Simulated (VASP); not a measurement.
# YTe (Fm-3m) in VASP: single point with r2SCAN

Aim: the single point of YTe with r2SCAN.

Everything below comes from runs of VASP 6.6.1. Logs are shortened: lines on timing, memory, paths and dates and some standing lists are left out, and cuts for length are marked.

### Step 1. The cell of the first run

Symmetry: Fm-3m, No. 225, cubic system. Conventional cell: a = 6.095 Å, b = 6.095 Å, c = 6.095 Å, α = 90.00°, β = 90.00°, γ = 90.00°. Y (site symmetry m-3m) has 6 Te at 3.05 Å within 4.0 Å. Within 4.0 Å of Te (site symmetry m-3m) lie 6 Y at 3.05 Å.

### Step 2. Single point, r2SCAN

File POSCAR:

```
YTe
1.0
    0.0000000000      3.0475000000      3.0475000000
    3.0475000000      0.0000000000      3.0475000000
    3.0475000000      3.0475000000      0.0000000000
Y Te
1 1
Direct
    0.0000000000      0.0000000000      0.0000000000
    0.5000000000      0.5000000000      0.5000000000
```

File INCAR.step1:

```
SYSTEM = YTe
PREC     = Accurate       ! precision mode
ENCUT    = 520            ! plane-wave cutoff, eV
ISMEAR   = 0              ! smearing method
SIGMA    = 0.15           ! smearing width, eV
LREAL    = .FALSE.        ! projectors in reciprocal space
LASPH    = .TRUE.         ! aspherical terms in the spheres
NELM     = 100            ! most SCF steps
NBANDS   = 16             ! bands
GGA      = PE             ! functional
ALGO     = Normal         ! electronic algorithm
EDIFF    = 1E-4           ! SCF threshold, eV
LWAVE    = .TRUE.         ! write WAVECAR
LCHARG   = .FALSE.        ! write CHGCAR
```

File INCAR.step2:

```
SYSTEM = YTe
PREC     = Accurate       ! precision mode
ENCUT    = 520            ! plane-wave cutoff, eV
EDIFF    = 1E-7           ! SCF threshold, eV
ISMEAR   = 0              ! smearing method
SIGMA    = 0.15           ! smearing width, eV
LREAL    = .FALSE.        ! projectors in reciprocal space
LASPH    = .TRUE.         ! aspherical terms in the spheres
NELM     = 100            ! most SCF steps
ALGO     = Normal         ! electronic algorithm
ISIF     = 2              ! what is computed and relaxed
LWAVE    = .FALSE.        ! write WAVECAR
LCHARG   = .FALSE.        ! write CHGCAR
METAGGA  = R2SCAN         ! meta-GGA
LMIXTAU  = .TRUE.       
NBANDS   = 16             ! bands
ISTART   = 1
```

File KPOINTS:

```
regular mesh
0
G
  16 16 16
  0 0 0
```

Potentials or basis: VASP PAW PBE potentials, release 64 (Y_sv, Te).

Started as:

```console
cat potpaw_PBE.64/Y_sv/POTCAR potpaw_PBE.64/Te/POTCAR > POTCAR
cp INCAR.step1 INCAR
mpirun -np 1 vasp_std > vasp.out
cp INCAR.step2 INCAR
mpirun -np 1 vasp_std > vasp.out
```

OUTCAR:

```text
SYSTEM = YTe
   PREC = Accurate
   ENCUT = 520
   EDIFF = 1E-7
   ISMEAR = 0
   LREAL = .FALSE.
   LASPH = .TRUE.
   NELM = 100
   ISIF = 2
   METAGGA = R2SCAN
   ISTART = 1

 ion  position               nearest neighbor table
   1  0.000  0.000  0.000-   2 3.05   2 3.05   2 3.05   2 3.05   2 3.05   2 3.05
   2  0.500  0.500  0.500-   1 3.05   1 3.05   1 3.05   1 3.05   1 3.05   1 3.05

  LATTYP: Found a face centered cubic cell.
 ALAT       =     6.0950000000

  Lattice vectors:

 A1 = (   0.0000000000,   3.0475000000,   3.0475000000)
 A2 = (   3.0475000000,   0.0000000000,   3.0475000000)
 A3 = (   3.0475000000,   3.0475000000,   0.0000000000)

Analysis of symmetry for initial positions (statically):
=====================================================================
 Subroutine PRICEL returns:
 Original cell was already a primitive cell.

 Routine SETGRP: Setting up the symmetry group for a
 face centered cubic supercell.

 Subroutine GETGRP returns: Found 48 space group operations
 (whereof 48 operations were pure point group operations)
 out of a pool of 48 trial point group operations.

The static configuration has the point symmetry O_h .

Analysis of symmetry for dynamics (positions and initial velocities):
=====================================================================
 Subroutine PRICEL returns:
 Original cell was already a primitive cell.

 Routine SETGRP: Setting up the symmetry group for a
 face centered cubic supercell.

 Subroutine GETGRP returns: Found 48 space group operations
 (whereof 48 operations were pure point group operations)
 out of a pool of 48 trial point group operations.

The dynamic configuration has the point symmetry O_h .

 Subroutine INISYM returns: Found 48 space group operations
 (whereof 48 operations are pure point group operations),
 and found     1 'primitive' translations

----------------------------------------------------------------------------------------

                                     Primitive cell

  volume of cell :      56.6058

  direct lattice vectors                    reciprocal lattice vectors
     0.000000000  3.047500000  3.047500000    -0.164068909  0.164068909  0.164068909
     3.047500000  0.000000000  3.047500000     0.164068909 -0.164068909  0.164068909
     3.047500000  3.047500000  0.000000000     0.164068909  0.164068909 -0.164068909

  length of vectors
     4.309815831  4.309815831  4.309815831     0.284175686  0.284175686  0.284175686

  position of ions in fractional coordinates (direct lattice)
     0.000000000  0.000000000  0.000000000
     0.500000000  0.500000000  0.500000000

  ion indices of the primitive-cell ions
   primitive index   ion index
                 1           1
                 2           2

----------------------------------------------------------------------------------------

 KPOINTS: regular mesh

Automatic generation of k-mesh.
 Grid dimensions read from file:
 generate k-points for:   16   16   16

 Generating k-lattice:

  Cartesian coordinates                     Fractional coordinates (reciprocal lattice)
    -0.010254307  0.010254307  0.010254307     0.062500000  0.000000000  0.000000000
     0.010254307 -0.010254307  0.010254307     0.000000000  0.062500000  0.000000000
     0.010254307  0.010254307 -0.010254307     0.000000000  0.000000000  0.062500000

  Length of vectors
     0.017760980  0.017760980  0.017760980

  Shift w.r.t. Gamma in fractional coordinates (k-lattice)
     0.000000000  0.000000000  0.000000000

 Subroutine IBZKPT returns following result:
 ===========================================

 Found    145 irreducible k-points:

 Following reciprocal coordinates:
            Coordinates               Weight
  0.000000  0.000000  0.000000      1.000000
  0.062500  0.000000  0.000000      8.000000
  0.125000  0.000000  0.000000      8.000000
  0.187500  0.000000  0.000000      8.000000
  0.250000  0.000000  0.000000      8.000000
  0.312500  0.000000  0.000000      8.000000
[... 16 lines left out ...]
 -0.125000  0.062500  0.000000     24.000000
 -0.062500  0.062500  0.000000     12.000000
 [... further k-points ...]
   k-points           NKPTS =    145   k-points in BZ     NKDIM =    145   number of bands    NBANDS=     16
   number of dos      NEDOS =    301   number of ions     NIONS =      2
   total plane-waves  NPLWV =  32768
   dimension x,y,z NGX =    32 NGY =   32 NGZ =   32
   dimension x,y,z NGXF=    64 NGYF=   64 NGZF=   64
   ions per type =               1   1
   NGX,Y,Z   is equivalent  to a cutoff of  12.34, 12.34, 12.34 a.u.
   NGXF,Y,Z  is equivalent  to a cutoff of  24.69, 24.69, 24.69 a.u.
 SYSTEM =  YTe
   PREC   = accura    normal or accurate (medium, high low for compatibility)
   ISTART =      1    job   : 0-new  1-cont  2-samecut
   ICHARG =      0    charge: 1-file 2-atom 10-const
   ISPIN  =      1    spin polarized calculation?
   LNONCOLLINEAR =      F non collinear calculations
   LSORBIT =      F    spin-orbit coupling
   LASPH  =      T    aspherical Exc in radial PAW
   ENCUT  =  520.0 eV  38.22 Ry    6.18 a.u.   8.01  8.01  8.01*2*pi/ulx,y,z
   NELM   =    100;   NELMIN=  2; NELMDL=  0     # of ELM steps
   EDIFF  = 0.1E-06   stopping-criterion for ELM
   LREAL  =      F    real-space projection
   EDIFFG = 0.1E-05   stopping-criterion for IOM
   NSW    =      0    number of steps for IOM
   IBRION =     -1    ionic relax: 0-MD 1-quasi-New 2-CG
   NFREE  =      0    steps in history (QN), initial steepest desc. (CG)
   ISIF   =      2    stress and relaxation
   ISYM   =      2    0-nonsym 1-usesym 2-fastsym
   POTIM  = 0.5000    time-step for ionic-motion
   TEBEG  =    0.0;   TEEND  =   0.0 temperature during run
   PSTRESS=    0.0 pullay stress
   NELECT =      17.0000    total number of electrons
   NUPDOWN=      -1.0000    fix difference up-down
   EMIN   =  10.00;   EMAX   =-10.00  energy-range for DOS
   EFERMI =   0.00;   METHOD = LEGACY
   ISMEAR =     0;   SIGMA  =   0.15  broadening in eV -4-tet -1-fermi 0-gaus
   EFERMI_NEDOS =   21; number of points for ismear=-14 and -15
   IALGO  =     38    algorithm
   IMIX   =      4    mixing-type and parameters
     AMIX     =   0.40;   BMIX     =  1.00
     AMIX_MAG =   1.60;   BMIX_MAG =  1.00
  volume/ion in A,a.u.               =      28.30       191.00
  Fermi-wavevector in a.u.,A,eV,Ry     =   1.096320  2.071745 16.353088  1.201918
  Thomas-Fermi vector in A             =   2.232660
   LORBIT       =      0    0 simple, 1 ext, 2 COOP (PROOUT), +10 PAW based schemes
   METAGGA = R2SCAN    functional components
   LHFCALC =     F    Hartree Fock is set to
   AEXX    =    0.0000 exact exchange contribution
   IVDW    =     0    specifies the selected vdW correction
   LEPSILON=     F    determine dielectric tensor
   LRPA    =     F    only Hartree local field effects (RPA)
 non-spin polarized calculation
 Gauss-broadening in eV      SIGMA  =   0.15
  energy-cutoff  :      520.00
  volume of cell :       56.61
 maximum number of plane-waves:      1546
   NGX = 17   NGY = 17   NGZ = 17

 number of electron      17.0000001 magnetization

 Free energy of the ion-electron system (eV)
  ---------------------------------------------------
  ext. energy  EPLUGINS =         0.00000000
  ---------------------------------------------------
  free energy    TOTEN  =       -48.74647842 eV

  energy without entropy =      -48.73398414  energy(sigma->0) =      -48.74023128

 E-fermi :   7.2714     XC(G=0): -10.3877

 val. band max:        7.2552927390   @ k =   0.4375   0.1875   0.0625
 cond. band min:       7.2906722540   @ k =  -0.4375   0.3750   0.1875
 fundamental gap:      0.0353795150
 Fermi energy:         7.2714283130

 k-point     1 :       0.0000    0.0000    0.0000
  band No.  band energies     occupation
      1     -38.2862      2.00000
      2     -17.6267      2.00000
      3     -17.6267      2.00000
      4     -17.6267      2.00000
      5      -6.7568      2.00000
      6       4.6233      2.00000
[... 8 lines left out ...]
     15      12.8465      0.00000
     16      17.6623      0.00000

 k-point     2 :       0.0625    0.0000    0.0000
  band No.  band energies     occupation
      1     -38.2859      2.00000
      2     -17.6325      2.00000
      3     -17.6269      2.00000
      4     -17.6269      2.00000
      5      -6.7196      2.00000
      6       4.3258      2.00000
[... 8 lines left out ...]
     15      12.9856      0.00000
     16      16.9594      0.00000

 k-point     3 :       0.1250    0.0000    0.0000
  band No.  band energies     occupation
      1     -38.2851      2.00000
      2     -17.6488      2.00000
      3     -17.6275      2.00000
      4     -17.6274      2.00000
      5      -6.6111      2.00000
      6       3.6540      2.00000
[... 8 lines left out ...]
     15      13.3500      0.00000
     16      16.0391      0.00000

 k-point     4 :       0.1875    0.0000    0.0000
  band No.  band energies     occupation
      1     -38.2839      2.00000
      2     -17.6732      2.00000
      3     -17.6283      2.00000
      4     -17.6283      2.00000
      5      -6.4414      2.00000
      6       2.8749      2.00000
[... 8 lines left out ...]
     15      13.6927      0.00000
     16      15.4888      0.00000
[... 324 lines left out ...]
 k-point    22 :      -0.1875    0.0625    0.0000
  band No.  band energies     occupation
      1     -38.2833      2.00000
      2     -17.6830      2.00000
      3     -17.6348      2.00000
      4     -17.6261      2.00000
      5      -6.3505      2.00000
      6       2.5322      2.00000
[... 8 lines left out ...]
     15      13.7979      0.00000
     16      14.8063      0.00000

 k-point    23 :      -0.1250    0.0625    0.0000
  band No.  band energies     occupation
      1     -38.2845      2.00000
      2     -17.6581      2.00000
      3     -17.6327      2.00000
      4     -17.6257      2.00000
      5      -6.5321      2.00000
      6       3.2441      2.00000
[... 8 lines left out ...]
     15      13.5850      0.00000
     16      15.3985      0.00000

 k-point    24 :      -0.0625    0.0625    0.0000
  band No.  band energies     occupation
      1     -38.2854      2.00000
      2     -17.6402      2.00000
      3     -17.6300      2.00000
      4     -17.6259      2.00000
      5      -6.6592      2.00000
      6       3.8955      2.00000
[... 8 lines left out ...]
     15      13.2022      0.00000
     16      16.2997      0.00000

 [... further k-points ...]
[... 5 lines left out ...]
  --------------------------------------------------------------------------------------
  -------------------------------------------------------------------------------------
  Total        0.8707498      0.8707498      0.8707498     -0.0000000     -0.0000000      0.0000000
  in kB       24.6457957     24.6457957     24.6457957     -0.0000000     -0.0000000      0.0000000
  external PRESSURE =      24.6457957 kB  Pullay stress =       0.0000000 kB

 VOLUME and BASIS-vectors are now :
 -----------------------------------------------------------------------------
  energy-cutoff  :      520.00
  volume of cell :       56.61
      direct lattice vectors                 reciprocal lattice vectors
     0.000000000  3.047500000  3.047500000    -0.164068909  0.164068909  0.164068909
     3.047500000  0.000000000  3.047500000     0.164068909 -0.164068909  0.164068909
     3.047500000  3.047500000  0.000000000     0.164068909  0.164068909 -0.164068909

 POSITION                                       TOTAL-FORCE (eV/Angst)
 -----------------------------------------------------------------------------------
      0.00000      0.00000      0.00000         0.000000      0.000000      0.000000
      3.04750      3.04750      3.04750        -0.000000     -0.000000     -0.000000
 -----------------------------------------------------------------------------------
    total drift:                                0.000000     -0.000000     -0.000000

  FREE ENERGIE OF THE ION-ELECTRON SYSTEM (eV)
  ---------------------------------------------------
  free  energy   TOTEN  =       -48.7464784161 eV

  energy  without entropy=      -48.7339841411  energy(sigma->0) =      -48.74023128
```

Wall time 6.4 min (1 thread of Intel Xeon Platinum 8259CL at 2.50GHz (Skylake/Cascade Lake), shared host); peak memory 0.31 GiB.

What came out:

- Free energy: -48.7465 eV
- Pressure: 2.5 GPa
- Band gap on the k mesh: zero (an odd number of electrons rules out a gap without spin polarisation)

Caveat: the PAW data sets were made with another functional, which shifts forces and pressure a little; spin-orbit coupling is left out, which moves the levels of the heavy elements.
